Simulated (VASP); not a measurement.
# GaMo3 (Pm-3n) in VASP: single point with r2SCAN

Aim: the single point of GaMo3 with r2SCAN.

All numbers are computed with VASP 6.6.1; they aren't measurements. Logs are shortened: lines on timing, memory, paths and dates and some standing lists are left out, and cuts for length are marked.

### Step 1. The cell of the first run

Symmetry: Pm-3n, No. 223, cubic system. Conventional cell: a = 4.998 Å, b = 4.998 Å, c = 4.998 Å, α = 90.00°, β = 90.00°, γ = 90.00°. Ga (site symmetry m-3) has 12 Mo at 2.79 Å within 3.7 Å. Mo (site symmetry -4m2) has 10 Mo at 2.50 to 3.06 Å and 4 Ga at 2.79 Å within 3.3 Å.

### Step 2. Single point, r2SCAN

File POSCAR:

```
GaMo3
1.0
    4.9979659200      0.0000000000      0.0000000000
    0.0000000000      4.9979659200      0.0000000000
    0.0000000000      0.0000000000      4.9979659200
Ga Mo
2 6
Direct
    0.0000000000      0.0000000000      0.0000000000
    0.5000000000      0.5000000000      0.5000000000
    0.2500000000      0.0000000000      0.5000000000
    0.5000000000      0.7500000000      0.0000000000
    0.7500000000      0.0000000000      0.5000000000
    0.5000000000      0.2500000000      0.0000000000
    0.0000000000      0.5000000000      0.7500000000
    0.0000000000      0.5000000000      0.2500000000
```

File INCAR.step1:

```
ALGO = Normal
EDIFF = 1E-4
ENCUT = 520
GGA = PE
ISMEAR = -1
LASPH = True
LCHARG = False
LREAL = False
LWAVE = True
NBANDS = 65
NELM = 60
PREC = Accurate
SIGMA = 0.1
```

File INCAR.step2:

```
ALGO = Normal
EDIFF = 1E-7
ENCUT = 520
ISIF = 2
ISMEAR = -1
ISTART = 1
LASPH = True
LCHARG = False
LMIXTAU = True
LREAL = False
LWAVE = False
METAGGA = R2SCAN
NBANDS = 65
NELM = 60
PREC = Accurate
SIGMA = 0.1
```

File KPOINTS:

```
k-points
0
Gamma
  7 7 7
```

Potentials or basis: VASP PAW PBE potentials, release 64 (Ga_d, Mo_sv).

Run with:

```console
cat potpaw_PBE.64/Ga_d/POTCAR potpaw_PBE.64/Mo_sv/POTCAR > POTCAR
cp INCAR.step1 INCAR
mpirun -np 1 vasp_std > vasp.out
cp INCAR.step2 INCAR
mpirun -np 1 vasp_std > vasp.out
```

OUTCAR:

```text
EDIFF = 1E-7
   ENCUT = 520
   ISIF = 2
   ISMEAR = -1
   ISTART = 1
   LASPH = True
   LREAL = False
   METAGGA = R2SCAN
   NELM = 60
   PREC = Accurate

 ion  position               nearest neighbor table
   1  0.000  0.000  0.000-   3 2.79   4 2.79   5 2.79   6 2.79   7 2.79   8 2.79   3 2.79   5 2.79
                             7 2.79   8 2.79   4 2.79   6 2.79
   2  0.500  0.500  0.500-   3 2.79   4 2.79   5 2.79   6 2.79   7 2.79   8 2.79   4 2.79   6 2.79
                             3 2.79   5 2.79   7 2.79   8 2.79
   3  0.250  0.000  0.500-   5 2.50   5 2.50   1 2.79   1 2.79   2 2.79   2 2.79   8 3.06   4 3.06
                             4 3.06   6 3.06   6 3.06   7 3.06   8 3.06   7 3.06
   4  0.500  0.750  0.000-   6 2.50   6 2.50   1 2.79   2 2.79   2 2.79   1 2.79   8 3.06   5 3.06
                             3 3.06   5 3.06   3 3.06   7 3.06   7 3.06   8 3.06
   5  0.750  0.000  0.500-   3 2.50   3 2.50   1 2.79   1 2.79   2 2.79   2 2.79   8 3.06   4 3.06
                             4 3.06   6 3.06   6 3.06   7 3.06   8 3.06   7 3.06
   6  0.500  0.250  0.000-   4 2.50   4 2.50   1 2.79   2 2.79   2 2.79   1 2.79   8 3.06   3 3.06
                             3 3.06   5 3.06   5 3.06   7 3.06   7 3.06   8 3.06
   7  0.000  0.500  0.750-   8 2.50   8 2.50   1 2.79   2 2.79   1 2.79   2 2.79   3 3.06   4 3.06
                             5 3.06   3 3.06   5 3.06   6 3.06   4 3.06   6 3.06
   8  0.000  0.500  0.250-   7 2.50   7 2.50   1 2.79   2 2.79   1 2.79   2 2.79   3 3.06   4 3.06
                             5 3.06   3 3.06   5 3.06   6 3.06   4 3.06   6 3.06

  LATTYP: Found a simple cubic cell.
 ALAT       =     4.9979659200

  Lattice vectors:

 A1 = (   4.9979659200,   0.0000000000,   0.0000000000)
 A2 = (   0.0000000000,   4.9979659200,   0.0000000000)
 A3 = (   0.0000000000,   0.0000000000,   4.9979659200)

Analysis of symmetry for initial positions (statically):
=====================================================================
 Subroutine PRICEL returns:
 Original cell was already a primitive cell.

 Routine SETGRP: Setting up the symmetry group for a
 simple cubic supercell.

 Subroutine GETGRP returns: Found 48 space group operations
 (whereof 24 operations were pure point group operations)
 out of a pool of 48 trial point group operations.

The static configuration has the point symmetry T_h .
 The point group associated with its full space group is O_h .

Analysis of symmetry for dynamics (positions and initial velocities):
=====================================================================
 Subroutine PRICEL returns:
 Original cell was already a primitive cell.

 Routine SETGRP: Setting up the symmetry group for a
 simple cubic supercell.

 Subroutine GETGRP returns: Found 48 space group operations
 (whereof 24 operations were pure point group operations)
 out of a pool of 48 trial point group operations.

The dynamic configuration has the point symmetry T_h .
 The point group associated with its full space group is O_h .

 Subroutine INISYM returns: Found 48 space group operations
 (whereof 24 operations are pure point group operations),
 and found     1 'primitive' translations

----------------------------------------------------------------------------------------

                                     Primitive cell

  volume of cell :     124.8475

  direct lattice vectors                    reciprocal lattice vectors
     4.997965920  0.000000000  0.000000000     0.200081396  0.000000000  0.000000000
     0.000000000  4.997965920  0.000000000     0.000000000  0.200081396  0.000000000
     0.000000000  0.000000000  4.997965920     0.000000000  0.000000000  0.200081396

  length of vectors
     4.997965920  4.997965920  4.997965920     0.200081396  0.200081396  0.200081396

  position of ions in fractional coordinates (direct lattice)
     0.000000000  0.000000000  0.000000000
     0.500000000  0.500000000  0.500000000
     0.250000000  0.000000000  0.500000000
     0.500000000  0.750000000  0.000000000
     0.750000000  0.000000000  0.500000000
     0.500000000  0.250000000  0.000000000
     0.000000000  0.500000000  0.750000000
     0.000000000  0.500000000  0.250000000

  ion indices of the primitive-cell ions
   primitive index   ion index
                 1           1
                 2           2
                 3           3
                 4           4
                 5           5
                 6           6
                 7           7
                 8           8

----------------------------------------------------------------------------------------

 KPOINTS: k-points

Automatic generation of k-mesh.
 Grid dimensions read from file:
 generate k-points for:    7    7    7

 Generating k-lattice:

  Cartesian coordinates                     Fractional coordinates (reciprocal lattice)
     0.028583057  0.000000000  0.000000000     0.142857143  0.000000000  0.000000000
     0.000000000  0.028583057  0.000000000     0.000000000  0.142857143  0.000000000
     0.000000000  0.000000000  0.028583057     0.000000000  0.000000000  0.142857143

  Length of vectors
     0.028583057  0.028583057  0.028583057

  Shift w.r.t. Gamma in fractional coordinates (k-lattice)
     0.000000000  0.000000000  0.000000000

 Subroutine IBZKPT returns following result:
 ===========================================

 Found     20 irreducible k-points:

 Following reciprocal coordinates:
            Coordinates               Weight
  0.000000  0.000000  0.000000      1.000000
  0.142857  0.000000  0.000000      6.000000
  0.285714  0.000000  0.000000      6.000000
  0.428571  0.000000  0.000000      6.000000
  0.142857  0.142857  0.000000     12.000000
  0.285714  0.142857  0.000000     24.000000
[... 12 lines left out ...]
  0.428571  0.428571  0.285714     24.000000
  0.428571  0.428571  0.428571      8.000000
   k-points           NKPTS =     20   k-points in BZ     NKDIM =     20   number of bands    NBANDS=     65
   number of dos      NEDOS =    301   number of ions     NIONS =      8
   total plane-waves  NPLWV =  64000
   dimension x,y,z NGX =    40 NGY =   40 NGZ =   40
   dimension x,y,z NGXF=    80 NGYF=   80 NGZF=   80
   ions per type =               2   6
   NGX,Y,Z   is equivalent  to a cutoff of  13.31, 13.31, 13.31 a.u.
   NGXF,Y,Z  is equivalent  to a cutoff of  26.61, 26.61, 26.61 a.u.
 SYSTEM =  unknown system
   PREC   = accura    normal or accurate (medium, high low for compatibility)
   ISTART =      1    job   : 0-new  1-cont  2-samecut
   ICHARG =      0    charge: 1-file 2-atom 10-const
   ISPIN  =      1    spin polarized calculation?
   LNONCOLLINEAR =      F non collinear calculations
   LSORBIT =      F    spin-orbit coupling
   LASPH  =      T    aspherical Exc in radial PAW
   ENCUT  =  520.0 eV  38.22 Ry    6.18 a.u.   9.29  9.29  9.29*2*pi/ulx,y,z
   NELM   =     60;   NELMIN=  2; NELMDL=  0     # of ELM steps
   EDIFF  = 0.1E-06   stopping-criterion for ELM
   LREAL  =      F    real-space projection
   EDIFFG = 0.1E-05   stopping-criterion for IOM
   NSW    =      0    number of steps for IOM
   IBRION =     -1    ionic relax: 0-MD 1-quasi-New 2-CG
   NFREE  =      0    steps in history (QN), initial steepest desc. (CG)
   ISIF   =      2    stress and relaxation
   ISYM   =      2    0-nonsym 1-usesym 2-fastsym
   POTIM  = 0.5000    time-step for ionic-motion
   TEBEG  =    0.0;   TEEND  =   0.0 temperature during run
   PSTRESS=    0.0 pullay stress
   NELECT =     110.0000    total number of electrons
   NUPDOWN=      -1.0000    fix difference up-down
   EMIN   =  10.00;   EMAX   =-10.00  energy-range for DOS
   EFERMI =   0.00;   METHOD = LEGACY
   ISMEAR =    -1;   SIGMA  =   0.10  broadening in eV -4-tet -1-fermi 0-gaus
   EFERMI_NEDOS =   21; number of points for ismear=-14 and -15
   IALGO  =     38    algorithm
   IMIX   =      4    mixing-type and parameters
     AMIX     =   0.40;   BMIX     =  1.00
     AMIX_MAG =   1.60;   BMIX_MAG =  1.00
  volume/ion in A,a.u.               =      15.61       105.31
  Fermi-wavevector in a.u.,A,eV,Ry     =   1.569444  2.965819 33.513243  2.463154
  Thomas-Fermi vector in A             =   2.671325
   LORBIT       =      0    0 simple, 1 ext, 2 COOP (PROOUT), +10 PAW based schemes
   METAGGA = R2SCAN    functional components
   LHFCALC =     F    Hartree Fock is set to
   AEXX    =    0.0000 exact exchange contribution
   IVDW    =     0    specifies the selected vdW correction
   LEPSILON=     F    determine dielectric tensor
   LRPA    =     F    only Hartree local field effects (RPA)
 non-spin polarized calculation
  energy-cutoff  :      520.00
  volume of cell :      124.85
 maximum number of plane-waves:      3407
 NGX is ok and might be reduce to    40
   NGX = 19   NGY = 19   NGZ = 19

 number of electron     110.0000028 magnetization

 Free energy of the ion-electron system (eV)
  ---------------------------------------------------
  ext. energy  EPLUGINS =         0.00000000
  ---------------------------------------------------
  free energy    TOTEN  =      -180.82328678 eV

  energy without entropy =     -180.70447666  energy(sigma->0) =     -180.76388172

 E-fermi :  10.9989     XC(G=0): -14.3195

 val. band max:       10.9755501012   @ k =   0.4286   0.2857   0.1429
 cond. band min:      11.0417182869   @ k =   0.4286   0.4286   0.0000
 fundamental gap:      0.0661681857
 Fermi energy:        10.9989135956

 k-point     1 :       0.0000    0.0000    0.0000
  band No.  band energies     occupation
      1     -52.0490      2.00000
      2     -51.9522      2.00000
      3     -51.9522      2.00000
      4     -51.6638      2.00000
      5     -51.6638      2.00000
      6     -51.6638      2.00000
[... 57 lines left out ...]
     64      13.9826      0.00000
     65      13.9827      0.00000

 k-point     2 :       0.1429    0.0000    0.0000
  band No.  band energies     occupation
      1     -52.0411      2.00000
      2     -51.9558      2.00000
      3     -51.9416      2.00000
      4     -51.6798      2.00000
      5     -51.6638      2.00000
      6     -51.6638      2.00000
[... 1281 lines left out ...]
     64      12.8767      0.00000
     65      13.0416      0.00000

------------------------ aborting loop because EDIFF is reached ----------------------------------------

  FORCE on cell =-STRESS in cart. coord.  units (eV):
  Direction    XX          YY          ZZ          XY          YZ          ZX
  --------------------------------------------------------------------------------------
  -------------------------------------------------------------------------------------
  Total       -5.6478595     -5.6478595     -5.6478595      0.0000000     -0.0000000      0.0000000
  in kB      -72.4794004    -72.4794004    -72.4794004      0.0000000     -0.0000000      0.0000000
  external PRESSURE =     -72.4794004 kB  Pullay stress =       0.0000000 kB

 VOLUME and BASIS-vectors are now :
 -----------------------------------------------------------------------------
  energy-cutoff  :      520.00
  volume of cell :      124.85
      direct lattice vectors                 reciprocal lattice vectors
     4.997965920  0.000000000  0.000000000     0.200081396  0.000000000  0.000000000
     0.000000000  4.997965920  0.000000000     0.000000000  0.200081396  0.000000000
     0.000000000  0.000000000  4.997965920     0.000000000  0.000000000  0.200081396

 POSITION                                       TOTAL-FORCE (eV/Angst)
 -----------------------------------------------------------------------------------
      0.00000      0.00000      0.00000        -0.000000     -0.000000      0.000000
      2.49898      2.49898      2.49898        -0.000000     -0.000000      0.000000
      1.24949      0.00000      2.49898         0.000000     -0.000000     -0.000000
      2.49898      3.74847      0.00000         0.000000     -0.000000      0.000000
      3.74847      0.00000      2.49898        -0.000000      0.000000     -0.000000
      2.49898      1.24949      0.00000         0.000000      0.000000     -0.000000
      0.00000      2.49898      3.74847         0.000000      0.000000     -0.000000
      0.00000      2.49898      1.24949        -0.000000      0.000000      0.000000
 -----------------------------------------------------------------------------------
    total drift:                                0.000000     -0.000000      0.000000

  FREE ENERGIE OF THE ION-ELECTRON SYSTEM (eV)
  ---------------------------------------------------
  free  energy   TOTEN  =      -180.8232867821 eV

  energy  without entropy=     -180.7044766638  energy(sigma->0) =     -180.76388172
```

It took 12 min on 1 thread of Intel Xeon Platinum 8375C at 2.90GHz (Ice Lake), shared host; peak memory 0.32 GiB.

Results:

```
Free energy            : -180.8233 eV
Pressure               : -7.2 GPa
Band gap on the k mesh : zero (bands 55 and 56 overlap by 2.25 eV)
```

Caveat: the cell stands under tension; the PAW data sets were made with another functional, which shifts forces and pressure a little.

The gap in the log of VASP goes by the Fermi energy; the results here count the filled bands.